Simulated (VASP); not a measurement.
# LaGaO3 (Pm-3m) in VASP: notebook, part 2 of 2

VASP 6.6.1.

**5. Single point, PBEsol**

This run uses another cell than the first one, of 11.54 Å³/atom.

The input, INCAR:

```
SYSTEM = LaGaO3
PREC     = Accurate       ! precision mode
ENCUT    = 520            ! plane-wave cutoff, eV
EDIFF    = 1E-6           ! SCF threshold, eV
ISMEAR   = 0              ! smearing method
SIGMA    = 0.01           ! smearing width, eV
LREAL    = .FALSE.        ! projectors in reciprocal space
LASPH    = .TRUE.         ! aspherical terms in the spheres
NELM     = 80             ! most SCF steps
ALGO     = Normal         ! electronic algorithm
ISIF     = 2              ! what is computed and relaxed
LWAVE    = .FALSE.        ! write WAVECAR
LCHARG   = .FALSE.        ! write CHGCAR
GGA      = PS             ! functional
NBANDS   = 29             ! bands
```

The input, KPOINTS:

```
regular mesh
0
G
  6 6 6
  0 0 0
```

The input, POSCAR:

```
LaGaO3
1.0
    3.8646736602      0.0000000000      0.0000000000
    0.0000000000      3.8646736602      0.0000000000
    0.0000000000      0.0000000000      3.8646736602
La Ga O
1 1 3
Direct
    0.5000000000      0.5000000000      0.5000000000
    0.0000000000      0.0000000000      0.0000000000
    0.0000000000      0.5000000000      0.0000000000
    0.0000000000      0.0000000000      0.5000000000
    0.5000000000      0.0000000000      0.0000000000
```

Potentials or basis: VASP PAW PBE potentials, release 64 (La, Ga_d, O).

Run with:

```console
$ cat potpaw_PBE.64/La/POTCAR potpaw_PBE.64/Ga_d/POTCAR potpaw_PBE.64/O/POTCAR > POTCAR
$ mpirun -np 1 vasp_std > vasp.out
```

OUTCAR:

```text
SYSTEM = LaGaO3
   PREC = Accurate
   ENCUT = 520
   EDIFF = 1E-6
   ISMEAR = 0
   LREAL = .FALSE.
   LASPH = .TRUE.
   NELM = 80
   ISIF = 2
   GGA = PS

 ion  position               nearest neighbor table
   1  0.500  0.500  0.500-   3 2.73   4 2.73   5 2.73   3 2.73   5 2.73   4 2.73   5 2.73   5 2.73
                             3 2.73   4 2.73   3 2.73   4 2.73
   2  0.000  0.000  0.000-   3 1.93   4 1.93   5 1.93   4 1.93   3 1.93   5 1.93
   3  0.000  0.500  0.000-   2 1.93   2 1.93   1 2.73   1 2.73   1 2.73   1 2.73
   4  0.000  0.000  0.500-   2 1.93   2 1.93   1 2.73   1 2.73   1 2.73   1 2.73
   5  0.500  0.000  0.000-   2 1.93   2 1.93   1 2.73   1 2.73   1 2.73   1 2.73

  LATTYP: Found a simple cubic cell.
 ALAT       =     3.8646736602

  Lattice vectors:

 A1 = (   3.8646736602,   0.0000000000,   0.0000000000)
 A2 = (   0.0000000000,   3.8646736602,   0.0000000000)
 A3 = (   0.0000000000,   0.0000000000,   3.8646736602)

Analysis of symmetry for initial positions (statically):
=====================================================================
 Subroutine PRICEL returns:
 Original cell was already a primitive cell.

 Routine SETGRP: Setting up the symmetry group for a
 simple cubic supercell.

 Subroutine GETGRP returns: Found 48 space group operations
 (whereof 48 operations were pure point group operations)
 out of a pool of 48 trial point group operations.

The static configuration has the point symmetry O_h .

Analysis of symmetry for dynamics (positions and initial velocities):
=====================================================================
 Subroutine PRICEL returns:
 Original cell was already a primitive cell.

 Routine SETGRP: Setting up the symmetry group for a
 simple cubic supercell.

 Subroutine GETGRP returns: Found 48 space group operations
 (whereof 48 operations were pure point group operations)
 out of a pool of 48 trial point group operations.

The dynamic configuration has the point symmetry O_h .

 Subroutine INISYM returns: Found 48 space group operations
 (whereof 48 operations are pure point group operations),
 and found     1 'primitive' translations

----------------------------------------------------------------------------------------

                                     Primitive cell

  volume of cell :      57.7216

  direct lattice vectors                    reciprocal lattice vectors
     3.864673660  0.000000000  0.000000000     0.258754060  0.000000000  0.000000000
     0.000000000  3.864673660  0.000000000     0.000000000  0.258754060  0.000000000
     0.000000000  0.000000000  3.864673660     0.000000000  0.000000000  0.258754060

  length of vectors
     3.864673660  3.864673660  3.864673660     0.258754060  0.258754060  0.258754060

  position of ions in fractional coordinates (direct lattice)
     0.500000000  0.500000000  0.500000000
     0.000000000  0.000000000  0.000000000
     0.000000000  0.500000000  0.000000000
     0.000000000  0.000000000  0.500000000
     0.500000000  0.000000000  0.000000000

  ion indices of the primitive-cell ions
   primitive index   ion index
                 1           1
                 2           2
                 3           3
                 4           4
[... 25 lines left out ...]

 Found     20 irreducible k-points:

 Following reciprocal coordinates:
            Coordinates               Weight
  0.000000  0.000000  0.000000      1.000000
  0.166667  0.000000  0.000000      6.000000
  0.333333  0.000000  0.000000      6.000000
  0.500000  0.000000  0.000000      3.000000
  0.166667  0.166667  0.000000     12.000000
  0.333333  0.166667  0.000000     24.000000
[... 12 lines left out ...]
  0.500000  0.500000  0.333333      6.000000
  0.500000  0.500000  0.500000      1.000000
   k-points           NKPTS =     20   k-points in BZ     NKDIM =     20   number of bands    NBANDS=     29
   number of dos      NEDOS =    301   number of ions     NIONS =      5
   total plane-waves  NPLWV =  27000
   dimension x,y,z NGX =    30 NGY =   30 NGZ =   30
   dimension x,y,z NGXF=    60 NGYF=   60 NGZF=   60
   ions per type =               1   1   3
   NGX,Y,Z   is equivalent  to a cutoff of  12.91, 12.91, 12.91 a.u.
   NGXF,Y,Z  is equivalent  to a cutoff of  25.81, 25.81, 25.81 a.u.
 SYSTEM =  LaGaO3
   PREC   = accura    normal or accurate (medium, high low for compatibility)
   ISTART =      0    job   : 0-new  1-cont  2-samecut
   ICHARG =      2    charge: 1-file 2-atom 10-const
   ISPIN  =      1    spin polarized calculation?
   LNONCOLLINEAR =      F non collinear calculations
   LSORBIT =      F    spin-orbit coupling
   LASPH  =      T    aspherical Exc in radial PAW
   ENCUT  =  520.0 eV  38.22 Ry    6.18 a.u.   7.19  7.19  7.19*2*pi/ulx,y,z
   NELM   =     80;   NELMIN=  2; NELMDL= -5     # of ELM steps
   EDIFF  = 0.1E-05   stopping-criterion for ELM
   LREAL  =      F    real-space projection
   EDIFFG = 0.1E-04   stopping-criterion for IOM
   NSW    =      0    number of steps for IOM
   IBRION =     -1    ionic relax: 0-MD 1-quasi-New 2-CG
   NFREE  =      0    steps in history (QN), initial steepest desc. (CG)
   ISIF   =      2    stress and relaxation
   ISYM   =      2    0-nonsym 1-usesym 2-fastsym
   POTIM  = 0.5000    time-step for ionic-motion
   TEBEG  =    0.0;   TEEND  =   0.0 temperature during run
   PSTRESS=    0.0 pullay stress
   NELECT =      42.0000    total number of electrons
   NUPDOWN=      -1.0000    fix difference up-down
   EMIN   =  10.00;   EMAX   =-10.00  energy-range for DOS
   EFERMI =   0.00;   METHOD = LEGACY
   ISMEAR =     0;   SIGMA  =   0.01  broadening in eV -4-tet -1-fermi 0-gaus
   EFERMI_NEDOS =   21; number of points for ismear=-14 and -15
   IALGO  =     38    algorithm
   IMIX   =      4    mixing-type and parameters
     AMIX     =   0.40;   BMIX     =  1.00
     AMIX_MAG =   1.60;   BMIX_MAG =  1.00
  volume/ion in A,a.u.               =      11.54        77.90
  Fermi-wavevector in a.u.,A,eV,Ry     =   1.472465  2.782556 29.499531  2.168154
  Thomas-Fermi vector in A             =   2.587477
   LORBIT       =      0    0 simple, 1 ext, 2 COOP (PROOUT), +10 PAW based schemes
   GGA     = PS    functional components
   LHFCALC =     F    Hartree Fock is set to
   AEXX    =    0.0000 exact exchange contribution
   IVDW    =     0    specifies the selected vdW correction
   LEPSILON=     F    determine dielectric tensor
   LRPA    =     F    only Hartree local field effects (RPA)
 non-spin polarized calculation
 Gauss-broadening in eV      SIGMA  =   0.01
  energy-cutoff  :      520.00
  volume of cell :       57.72
 maximum number of plane-waves:      1596
 NGX is ok and might be reduce to    30
   NGX = 15   NGY = 15   NGZ = 15

 number of electron      42.0000016 magnetization

 Free energy of the ion-electron system (eV)
  ---------------------------------------------------
  ext. energy  EPLUGINS =         0.00000000
  ---------------------------------------------------
  free energy    TOTEN  =       -37.91211254 eV

  energy without entropy =      -37.91211254  energy(sigma->0) =      -37.91211254

 E-fermi :   7.1422     XC(G=0): -12.1960

 val. band max:        7.0385977049   @ k =   0.5000   0.5000   0.5000
 cond. band min:      10.3647742505   @ k =   0.0000   0.0000   0.0000
 fundamental gap:      3.3261765456
 Fermi energy:         7.1422140089

 k-point     1 :       0.0000    0.0000    0.0000
  band No.  band energies     occupation
      1     -23.5391      2.00000
      2     -11.0157      2.00000
      3      -9.4969      2.00000
      4      -9.4969      2.00000
      5      -7.0929      2.00000
      6      -7.0929      2.00000
[... 629 lines left out ...]
     28      11.8238      0.00000
     29      12.1925      0.00000

------------------------ aborting loop because EDIFF is reached ----------------------------------------

  FORCE on cell =-STRESS in cart. coord.  units (eV):
  Direction    XX          YY          ZZ          XY          YZ          ZX
  --------------------------------------------------------------------------------------
  -------------------------------------------------------------------------------------
  Total        0.0822283      0.0822283      0.0822283      0.0000000     -0.0000000      0.0000000
  in kB        2.2824098      2.2824098      2.2824098      0.0000000     -0.0000000      0.0000000
  external PRESSURE =       2.2824098 kB  Pullay stress =       0.0000000 kB

 VOLUME and BASIS-vectors are now :
 -----------------------------------------------------------------------------
  energy-cutoff  :      520.00
  volume of cell :       57.72
      direct lattice vectors                 reciprocal lattice vectors
     3.864673660  0.000000000  0.000000000     0.258754060  0.000000000  0.000000000
     0.000000000  3.864673660  0.000000000     0.000000000  0.258754060  0.000000000
     0.000000000  0.000000000  3.864673660     0.000000000  0.000000000  0.258754060

 POSITION                                       TOTAL-FORCE (eV/Angst)
 -----------------------------------------------------------------------------------
      1.93234      1.93234      1.93234         0.000000      0.000000      0.000000
      0.00000      0.00000      0.00000         0.000000      0.000000      0.000000
      0.00000      1.93234      0.00000         0.000000      0.000000      0.000000
      0.00000      0.00000      1.93234         0.000000      0.000000      0.000000
      1.93234      0.00000      0.00000         0.000000      0.000000      0.000000
 -----------------------------------------------------------------------------------
    total drift:                                0.000000     -0.000000      0.000000

  FREE ENERGIE OF THE ION-ELECTRON SYSTEM (eV)
  ---------------------------------------------------
  free  energy   TOTEN  =       -37.9121125391 eV

  energy  without entropy=      -37.9121125391  energy(sigma->0) =      -37.91211254
```

It took 25 s on 1 thread of Intel Xeon 6975P-C (Granite Rapids), shared host; peak memory 0.2 GiB.

What came out:

* Free energy: -37.9121 eV
* Pressure: 0.2 GPa
* Band gap on the k mesh: 3.33 eV (least direct gap 3.56 eV)

Levels at points of the mesh, in eV from the valence-band top:
```
           k point  band 18  band 19  band 20  band 21  band 22  band 23  band 24  band 25
(0.00, 0.00, 0.00)    -1.35    -0.24    -0.24    -0.24     3.33     3.33     3.90     4.43
(0.50, 0.00, 0.00)    -1.34    -1.34    -1.12    -1.12     4.15     4.33     4.44     4.52
(0.50, 0.50, 0.00)    -1.36    -1.36    -0.03    -0.03     4.17     4.17     4.43     4.48
(0.50, 0.50, 0.50)    -0.01     0.00     0.00     0.00     4.31     4.31     4.31     4.53
```

Caveat: the PAW data sets were made with another functional, which shifts forces and pressure a little; spin-orbit coupling is left out, which moves the levels of the heavy elements. A k mesh can miss the band edges.

**6. The runs side by side**

```csv
cell,gap on the mesh (eV),pressure (GPa)
"a = 3.827 Å, 5 atoms",3.31,6.3
"a = 3.816 Å, 5 atoms",3.30,8.3
"a = 3.839 Å, 5 atoms",3.32,4.3
"a = 3.865 Å, 5 atoms",3.33,0.2
```

Alike in all rows: task single point; level PBEsol; potentials or basis VASP PAW PBE potentials, release 64 (La, Ga_d, O); no spin polarisation; k mesh 6 × 6 × 6; cutoff (eV) 520; smearing gaussian 0.01 eV.

Caveats: the PAW data sets were made with another functional, which shifts forces and pressure a little; spin-orbit coupling is left out, which moves the levels of the heavy elements; the cell stands under pressure (at least some runs).

Total energies depend on the potentials used, so only differences within one code and one set of settings carry meaning.
